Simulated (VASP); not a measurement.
# Cu2Sb (Cuprostibite): cell size against the level of theory, part 2 of 3

Which functional gives the lattice of Cu2Sb (Cuprostibite) as experiment finds it, and is a dearer one worth its cost? The start is a cell from a database of measured crystal structures.

VASP 6.6.1, plane waves and PAW; the level of theory is named at each step.

Still holding for the runs below: The k-mesh is coarse for a metal.

So far. Step 2 (Relaxation with PBEsol): It ends with a largest force of 0.004 eV/Å and a pressure of -0.01 GPa. The volume lies -2.8 % from that of the database's start, which holds the thermal and zero-point expansion of its experiment. The conventional cell has a = 3.962 and c = 6.049 Å.

### Step 3. Relaxation with LDA

This step: LDA; plane waves and PAW (Cu, Sb) (VASP 6.6.1).

LDA, the lowest rung, knows the local density alone.

File INCAR:

```
SYSTEM = Cu2Sb
PREC = Accurate
ENCUT = 520
EDIFF = 1E-06
NELM = 100
ISMEAR = -1
SIGMA = 0.05
LREAL = .FALSE.
ALGO = Normal
GGA = CA
NBANDS = 33
LASPH = .TRUE.
LORBIT = 11
LWAVE = .FALSE.
LCHARG = .FALSE.
KPAR = 2
IBRION = 2
NSW = 60
ISIF = 3
EDIFFG = -0.01
```

File POSCAR:

```
Cu2Sb
1.0
    4.0006000000      0.0000000000      0.0000000000
    0.0000000000      4.0006000000      0.0000000000
    0.0000000000      0.0000000000      6.1043000000
Cu Sb
4 2
Direct
    0.0000000000      0.0000000000      0.0000000000
    0.5000000000      0.5000000000      0.0000000000
    0.5000000000      0.0000000000      0.2700000000
    0.0000000000      0.5000000000      0.7300000000
    0.5000000000      0.0000000000      0.7000000000
    0.0000000000      0.5000000000      0.3000000000
```

File KPOINTS:

```
Automatic mesh
0
Gamma
6 6 4
0 0 0
```

The projector-augmented-wave data sets are Cu and Sb (PBE family, release 64).

The run is started by

```console
$ mpirun -np 2 vasp_std
```

Log:

```text
[banner, memory and clock lines left out]
running    2 mpi-ranks, on    1 nodes
 distrk:  each k-point on    1 cores,    2 groups
 distr:  one band on    1 cores,    1 groups

 POSCAR found type information on POSCAR CuSb
 POSCAR found :  2 types and       6 ions
 [... a notice as in an earlier step ...]

 LDA part: xc-table for (Slater(with rela. corr.)+CA(PZ))
 , standard interpolation
 POSCAR, INCAR and KPOINTS ok, starting setup
 FFT: planning ... GRIDC
 FFT: planning ... GRID_SOFT
 FFT: planning ... GRID
 WAVECAR not read
 entering main loop
       N       E                     dE             d eps       ncg     rms          rms(c)
DAV:   1     0.420039081561E+03    0.42004E+03   -0.23164E+04  1988   0.224E+03
DAV:   2     0.308650391206E+01   -0.41695E+03   -0.40852E+03  1980   0.413E+02
DAV:   3    -0.318612704754E+02   -0.34948E+02   -0.33718E+02  2388   0.168E+02
DAV:   4    -0.329996234592E+02   -0.11384E+01   -0.11299E+01  3043   0.327E+01
DAV:   5    -0.330121645855E+02   -0.12541E-01   -0.12536E-01  3102   0.380E+00    0.183E+01
DAV:   6    -0.323955474238E+02    0.61662E+00   -0.77761E+01  2378   0.181E+02    0.124E+01
DAV:   7    -0.283569583435E+02    0.40386E+01   -0.17470E+01  2350   0.103E+02    0.379E+00
DAV:   8    -0.283980736082E+02   -0.41115E-01   -0.22079E+00  2821   0.298E+01    0.200E+00
DAV:   9    -0.284199355508E+02   -0.21862E-01   -0.61826E-01  2856   0.169E+01    0.163E+00
DAV:  10    -0.283674338573E+02    0.52502E-01   -0.24423E-01  2676   0.132E+01    0.305E-01
DAV:  11    -0.283693662123E+02   -0.19324E-02   -0.16141E-02  2842   0.221E+00    0.262E-01
DAV:  12    -0.283691487381E+02    0.21747E-03   -0.84533E-04  2831   0.296E-01    0.155E-01
DAV:  13    -0.283687696759E+02    0.37906E-03   -0.70573E-04  2949   0.646E-01    0.483E-02
DAV:  14    -0.283687391543E+02    0.30522E-04   -0.32928E-04  2877   0.309E-01    0.135E-02
DAV:  15    -0.283687395653E+02   -0.41102E-06   -0.53513E-05  2489   0.155E-01    0.632E-03
DAV:  16    -0.283687391729E+02    0.39241E-06   -0.54157E-06  1964   0.582E-02
   1 F= -.28368739E+02 E0= -.28362301E+02  d E =-.283687E+02
 curvature:   0.00 expect dE= 0.000E+00 dE for cont linesearch  0.000E+00
 trial: gam= 0.00000 g(F)=  0.952E-02 g(S)=  0.362E+00 ort = 0.000E+00 (trialstep = 0.100E+01)
 search vector abs. value=  0.371E+00
 bond charge predicted
       N       E                     dE             d eps       ncg     rms          rms(c)
DAV:   1    -0.380937390300E+02   -0.97250E+01   -0.13755E+02  2059   0.208E+02    0.275E+01
DAV:   2    -0.353541391925E+02    0.27396E+01   -0.13065E+02  2266   0.243E+02    0.138E+01
DAV:   3    -0.285195612896E+02    0.68346E+01   -0.26372E+01  2317   0.123E+02    0.362E+00
DAV:   4    -0.285669766557E+02   -0.47415E-01   -0.42265E+00  2921   0.497E+01    0.323E+00
DAV:   5    -0.286240822520E+02   -0.57106E-01   -0.97490E-01  3078   0.239E+01    0.301E+00
DAV:   6    -0.284591479080E+02    0.16493E+00   -0.29358E-01  2797   0.109E+01    0.208E+00
DAV:   7    -0.284690487066E+02   -0.99008E-02   -0.19979E-02  2845   0.173E+00    0.200E+00
DAV:   8    -0.284334316970E+02    0.35617E-01   -0.87161E-02  2385   0.669E+00    0.811E-01
DAV:   9    -0.284266792727E+02    0.67524E-02   -0.28485E-02  3120   0.198E+00    0.165E-01
DAV:  10    -0.284262396585E+02    0.43961E-03   -0.31284E-03  3055   0.781E-01    0.137E-01
DAV:  11    -0.284258958409E+02    0.34382E-03   -0.57912E-04  3264   0.353E-01    0.893E-02
DAV:  12    -0.284258327523E+02    0.63089E-04   -0.43607E-04  3134   0.187E-01    0.196E-02
DAV:  13    -0.284258343325E+02   -0.15803E-05   -0.75667E-05  2339   0.142E-01    0.195E-02
DAV:  14    -0.284258322472E+02    0.20853E-05   -0.46699E-06  1832   0.340E-02    0.129E-02
DAV:  15    -0.284258310315E+02    0.12157E-05   -0.76141E-07  1133   0.185E-02    0.672E-03
DAV:  16    -0.284258302926E+02    0.73892E-06   -0.29971E-06  1803   0.175E-02
   2 F= -.28425830E+02 E0= -.28420482E+02  d E =-.570911E-01
[... from here on, the cycles between the ionic steps are left out ...]
   3 F= -.28482679E+02 E0= -.28476805E+02  d E =-.113940E+00
   4 F= -.28482673E+02 E0= -.28476811E+02  d E =-.113934E+00
   5 F= -.28485048E+02 E0= -.28479124E+02  d E =-.237478E-02
   6 F= -.28487890E+02 E0= -.28481752E+02  d E =-.521702E-02
   7 F= -.28488618E+02 E0= -.28482530E+02  d E =-.728047E-03
   8 F= -.28488676E+02 E0= -.28482571E+02  d E =-.786501E-03
   9 F= -.28488286E+02 E0= -.28482345E+02  d E =0.389968E-03
  10 F= -.28488872E+02 E0= -.28482829E+02  d E =-.195654E-03
 curvature:  -0.59 expect dE=-0.866E-04 dE for cont linesearch -0.209E-05
 ZBRENT: interpolating
 opt :   0.5884  next Energy=   -28.488874 (dE=-0.198E-03)
 bond charge predicted
       N       E                     dE             d eps       ncg     rms          rms(c)
DAV:   1    -0.284888796216E+02   -0.78415E-05   -0.10240E-03  2947   0.286E-01    0.285E-02
DAV:   2    -0.284888737281E+02    0.58935E-05   -0.12331E-04  2267   0.241E-01    0.139E-02
DAV:   3    -0.284888685475E+02    0.51806E-05   -0.27877E-05  2293   0.128E-01    0.567E-03
DAV:   4    -0.284888681685E+02    0.37892E-06   -0.27642E-06  1364   0.622E-02
  11 F= -.28488868E+02 E0= -.28482830E+02  d E =-.191915E-03
 curvature:  -0.54 expect dE=-0.361E-04 dE for cont linesearch -0.164E-07
 trial: gam=-0.12592 g(F)=  0.878E-05 g(S)=  0.579E-04 ort =-0.795E-05 (trialstep = 0.123E+01)
 search vector abs. value=  0.102E-03
 reached required accuracy - stopping structural energy minimisation
```

It took 4.7 min on 2 MPI ranks of Intel Xeon Platinum 8488C (Sapphire Rapids), shared host; peak memory 0.44 GiB.

OUTCAR, selected parts (step 3):

```text
 Found     30 irreducible k-points:

   NELECT =      54.0000    total number of electrons

 E-fermi :   9.0065

 k-point     1 :       0.0000    0.0000    0.0000
  band No.  band energies     occupation
    ...
     22       6.3933      2.00000
     23       6.4665      2.00000
     24       6.5131      2.00000
     25       6.5131      2.00000
     26       8.0536      2.00000
     27      10.5360      0.00000
     28      10.5360      0.00000
     29      11.0261      0.00000
     30      11.9739      0.00000
     31      12.2446      0.00000
    ...

 k-point     2 :       0.1667    0.0000    0.0000
  band No.  band energies     occupation
    ...
     23       6.3911      2.00000
     24       6.4363      2.00000
     25       7.3041      2.00000
     26       8.7286      1.99232
     27       8.7999      1.96840
     28      10.7734      0.00000
     29      11.3830      0.00000
     30      12.3527      0.00000
     31      12.9968      0.00000
     32      14.0276      0.00000
    ...

  Total       -0.0468744     -0.0468744     -0.0529654      0.0000000     -0.0000000      0.0000000
  in kB       -0.8133075     -0.8133075     -0.9189914      0.0000000     -0.0000000      0.0000000
  external PRESSURE =      -0.8485355 kB  Pullay stress =       0.0000000 kB

  energy-cutoff  :      520.00
  volume of cell :       92.34
      direct lattice vectors                 reciprocal lattice vectors
     3.929820234  0.000000000  0.000000000     0.254464566  0.000000000  0.000000000
     0.000000000  3.929820234  0.000000000     0.000000000  0.254464566  0.000000000
     0.000000000 -0.000000000  5.979235953     0.000000000 -0.000000000  0.167245449

 POSITION                                       TOTAL-FORCE (eV/Angst)
 -----------------------------------------------------------------------------------
      3.92982      3.92982      0.00000         0.000000      0.000000      0.000000
      1.96491      1.96491      0.00000         0.000000      0.000000      0.000000
      1.96491      3.92982      1.57371         0.000000     -0.000000      0.009535
      3.92982      1.96491      4.40553        -0.000000      0.000000     -0.009535
      1.96491     -0.00000      4.17232         0.000000     -0.000000      0.000211
      3.92982      1.96491      1.80692         0.000000      0.000000     -0.000211
 -----------------------------------------------------------------------------------
    total drift:                                0.000000      0.000000     -0.000000

  FREE ENERGIE OF THE ION-ELECTRON SYSTEM (eV)
  ---------------------------------------------------
  free  energy   TOTEN  =       -28.4888681685 eV

  energy  without entropy=      -28.4767924042  energy(sigma->0) =      -28.48283029

 total charge
# of ion       s       p       d       tot
------------------------------------------
    1        0.433   0.444   9.205  10.082
    2        0.433   0.444   9.205  10.082
    3        0.442   0.389   9.226  10.057
    4        0.442   0.389   9.226  10.057
    5        1.162   1.233   0.064   2.460
    6        1.162   1.233   0.064   2.460
--------------------------------------------------
tot          4.075   4.133  36.991  45.199

[... 9 parts as in an earlier step ...]

[... 5 further parts left out ...]
```

The PAW data sets were made with PBE, though LDA sets exist; this is a small mismatch.

Step by step:

| step | energy less that of the first step (eV) | largest force (eV/Å) | pressure (GPa) | volume (Å³) |
| --- | --- | --- | --- | --- |
| 1 | 0.0000 | 0.2631 | -6.35 | 97.70 |
| 2 | -0.0571 | 0.3467 | 5.33 | 88.86 |
| 3 | -0.1139 | 0.1330 | -0.11 | 92.37 |
| 4 | -0.1139 | 0.1292 | 0.05 | 92.26 |
| 5 | -0.1163 | 0.1131 | 0.09 | 92.23 |
| 6 | -0.1192 | 0.0636 | 0.22 | 92.16 |
| 7 | -0.1199 | 0.0287 | -0.28 | 92.55 |
| 8 | -0.1199 | 0.0350 | -0.33 | 92.46 |
| 9 | -0.1195 | 0.0506 | 0.43 | 92.17 |
| 10 | -0.1201 | 0.0072 | -0.13 | 92.35 |
| 11 | -0.1201 | 0.0095 | -0.08 | 92.34 |

| conventional cell, symmetrised | before | after | change |
| --- | --- | --- | --- |
| a (Å) | 4.001 | 3.930 | -1.8 % |
| b (Å) | 4.001 | 3.930 | -1.8 % |
| c (Å) | 6.104 | 5.979 | -2.0 % |
| volume (Å³/atom) | 16.28 | 15.39 | -5.5 % |

The atoms that moved most (Å, as changes of fractional coordinates times the final cell):

| atom | dx | dy | dz | length |
| --- | --- | --- | --- | --- |
| Cu3 | 0.000 | 0.000 | -0.041 | 0.041 |
| Cu4 | 0.000 | 0.000 | 0.041 | 0.041 |
| Sb6 | 0.000 | 0.000 | 0.013 | 0.013 |
| Sb5 | 0.000 | 0.000 | -0.013 | 0.013 |

Final coordinates:

```cif
data_structure
_symmetry_space_group_name_H-M 'P 1'
_symmetry_Int_Tables_number 1
_cell_length_a 3.9298
_cell_length_b 3.9298
_cell_length_c 5.9792
_cell_angle_alpha 90.000
_cell_angle_beta 90.000
_cell_angle_gamma 90.000
_cell_volume 92.34
loop_
_atom_site_label
_atom_site_type_symbol
_atom_site_fract_x
_atom_site_fract_y
_atom_site_fract_z
_atom_site_occupancy
Cu1 Cu 0.00000 0.00000 0.00000 1
Cu2 Cu 0.50000 0.50000 0.00000 1
Cu3 Cu 0.50000 0.00000 0.26320 1
Cu4 Cu 0.00000 0.50000 0.73680 1
Sb5 Sb 0.50000 0.00000 0.69780 1
Sb6 Sb 0.00000 0.50000 0.30220 1
```

This step gave:

```
free energy (TOTEN)             : -28.49 eV
energy at zero smearing         : -28.48 eV
Fermi energy                    : 9.007 eV
pressure                        : -0.08485 GPa
SCF cycles over all ionic steps : 106
```

It ends at 15.39 Å³/atom, -5.5 % from the start, with -0.08 GPa left. The conventional cell has a = 3.930 and c = 5.979 Å.

### Step 4. Relaxation with PBE

This step: PBE; plane waves and PAW (Cu, Sb) (VASP 6.6.1).

PBE, the usual starting point, adds the gradient of the density.

INCAR: that of step 3 with these lines changed.

```diff
@@ -9,3 +9,3 @@
 ALGO = Normal
-GGA = CA
+GGA = PE
 NBANDS = 33
```

POSCAR is that of step 3.

KPOINTS is that of step 3.

The run is started by

```console
$ mpirun -np 2 vasp_std
```

Log:

```text
[banner, memory and clock lines left out]
running    2 mpi-ranks, on    1 nodes
[...]
LDA part: xc-table for (Slater+PW92), standard interpolation
 POSCAR, INCAR and KPOINTS ok, starting setup
[...]
entering main loop
       N       E                     dE             d eps       ncg     rms          rms(c)
DAV:   1     0.422511239134E+03    0.42251E+03   -0.23233E+04  1988   0.224E+03
DAV:   2     0.868024276439E+01   -0.41383E+03   -0.40550E+03  1980   0.414E+02
DAV:   3    -0.256102713869E+02   -0.34291E+02   -0.33149E+02  2364   0.167E+02
DAV:   4    -0.267060764316E+02   -0.10958E+01   -0.10888E+01  3034   0.322E+01
[...]
DAV:  17    -0.230680525598E+02    0.22337E-04   -0.52802E-05  2364   0.159E-01    0.314E-02
DAV:  18    -0.230680473578E+02    0.52020E-05   -0.22331E-05  2904   0.615E-02    0.726E-03
DAV:  19    -0.230680471376E+02    0.22014E-06   -0.40384E-06  1867   0.323E-02
   1 F= -.23068047E+02 E0= -.23061530E+02  d E =-.230680E+02
[... from here on, the cycles between the ionic steps are left out ...]
   2 F= -.23081954E+02 E0= -.23075026E+02  d E =-.139064E-01
   3 F= -.23085674E+02 E0= -.23078907E+02  d E =-.176270E-01
   4 F= -.23085214E+02 E0= -.23078391E+02  d E =-.171673E-01
   5 F= -.23085533E+02 E0= -.23078736E+02  d E =-.174857E-01
   6 F= -.23085594E+02 E0= -.23078803E+02  d E =-.175465E-01
   7 F= -.23085648E+02 E0= -.23078867E+02  d E =-.176012E-01
   8 F= -.23086754E+02 E0= -.23079990E+02  d E =-.110568E-02
   9 F= -.23087651E+02 E0= -.23080903E+02  d E =-.200222E-02
  10 F= -.23088028E+02 E0= -.23081209E+02  d E =-.377950E-03
  11 F= -.23088032E+02 E0= -.23081221E+02  d E =-.381576E-03
  12 F= -.23088031E+02 E0= -.23081215E+02  d E =-.380095E-03
  13 F= -.23088266E+02 E0= -.23081332E+02  d E =-.235799E-03
  14 F= -.23088271E+02 E0= -.23081305E+02  d E =-.240039E-03
[...]
reached required accuracy - stopping structural energy minimisation
```

It took 6.5 min on 2 MPI ranks; peak memory 0.48 GiB; 13 min of CPU time.

Parts of OUTCAR (step 4):

```text
  Total       -0.0199138     -0.0199138      0.0476148      0.0000000      0.0000000      0.0000000
  in kB       -0.3188648     -0.3188648      0.7624207      0.0000000      0.0000000      0.0000000
  external PRESSURE =       0.0415637 kB  Pullay stress =       0.0000000 kB

 POSITION                                       TOTAL-FORCE (eV/Angst)
 -----------------------------------------------------------------------------------
      0.00000      0.00000      0.00000         0.000000      0.000000      0.000000
      2.01874      2.01874      0.00000         0.000000     -0.000000      0.000000
      2.01874      4.03747      1.62982         0.000000     -0.000000      0.000273
      0.00000      2.01874      4.50834         0.000000      0.000000     -0.000273
      2.01874     -0.00000      4.29532         0.000000      0.000000     -0.002768
      0.00000      2.01874      1.84284         0.000000     -0.000000      0.002768
 -----------------------------------------------------------------------------------
    total drift:                                0.000000      0.000000     -0.000000

  FREE ENERGIE OF THE ION-ELECTRON SYSTEM (eV)
  ---------------------------------------------------
  free  energy   TOTEN  =       -23.0882706608 eV

  energy  without entropy=      -23.0743395019  energy(sigma->0) =      -23.08130508

[... 2 parts as in an earlier step ...]

[... 2 further parts left out ...]
[key lines of the parts left out:]
E-fermi :   8.2644
```

Relaxation path:

| step | energy less that of the first step (eV) | largest force (eV/Å) | pressure (GPa) | volume (Å³) |
| --- | --- | --- | --- | --- |
| 1 | 0.0000 | 0.0955 | 2.37 | 97.70 |
| 2 | -0.0139 | 0.1168 | -1.21 | 101.15 |
| 3 | -0.0176 | 0.1104 | 0.58 | 100.05 |
| 4 | -0.0172 | 0.1124 | -0.57 | 100.42 |
| 5 | -0.0175 | 0.1115 | -0.19 | 100.25 |
| 6 | -0.0175 | 0.1116 | -0.19 | 100.19 |
| 7 | -0.0176 | 0.1112 | -0.13 | 100.12 |
| 8 | -0.0187 | 0.0801 | 0.03 | 100.16 |
| 9 | -0.0196 | 0.0551 | -0.16 | 100.26 |
| 10 | -0.0200 | 0.0433 | 0.20 | 99.95 |
| 11 | -0.0200 | 0.0448 | 0.05 | 99.99 |
| 12 | -0.0200 | 0.0436 | 0.25 | 99.96 |
| 13 | -0.0202 | 0.0113 | 0.16 | 100.04 |
| 14 | -0.0202 | 0.0028 | 0.00 | 100.06 |

| conventional cell, symmetrised | before | after | change |
| --- | --- | --- | --- |
| a (Å) | 4.001 | 4.037 | +0.9 % |
| b (Å) | 4.001 | 4.037 | +0.9 % |
| c (Å) | 6.104 | 6.138 | +0.6 % |
| volume (Å³/atom) | 16.28 | 16.68 | +2.4 % |

The atoms that moved most (Å, as changes of fractional coordinates times the final cell):

| atom | dx | dy | dz | length |
| --- | --- | --- | --- | --- |
| Cu3 | 0.000 | 0.000 | -0.027 | 0.027 |
| Cu4 | 0.000 | 0.000 | 0.027 | 0.027 |

Final coordinates:

```cif
data_structure
_symmetry_space_group_name_H-M 'P 1'
_symmetry_Int_Tables_number 1
_cell_length_a 4.0375
_cell_length_b 4.0375
_cell_length_c 6.1382
_cell_angle_alpha 90.000
_cell_angle_beta 90.000
_cell_angle_gamma 90.000
_cell_volume 100.06
loop_
_atom_site_label
_atom_site_type_symbol
_atom_site_fract_x
_atom_site_fract_y
_atom_site_fract_z
_atom_site_occupancy
Cu1 Cu 0.00000 0.00000 0.00000 1
Cu2 Cu 0.50000 0.50000 0.00000 1
Cu3 Cu 0.50000 0.00000 0.26552 1
Cu4 Cu 0.00000 0.50000 0.73448 1
Sb5 Sb 0.50000 0.00000 0.69977 1
Sb6 Sb 0.00000 0.50000 0.30023 1
```

It ends at 16.68 Å³/atom, +2.4 % from the start, with 0.00 GPa left. The conventional cell has a = 4.037 and c = 6.138 Å.

(Part 2 of 3 ends here.)

[Lines on the potential files, build, host, timing and source positions are cut from VASP's logs without a mark.]

[Logs are printed without paths, hosts, clocks, repeated set-up lines and the standing remarks that a program may print on its own settings, such as how far it seeks lower states.]

[Hosts, paths, dates, database ids (printed as entryN), source tags and the programs' standing remarks are cut or masked in the printed files.]

[A measured line is paired with the nearest computed mode of its activity, which favours agreement.]

[In band tables of VASP the shares of atoms and orbitals are scaled to a sum of 1 inside the atoms' spheres.]
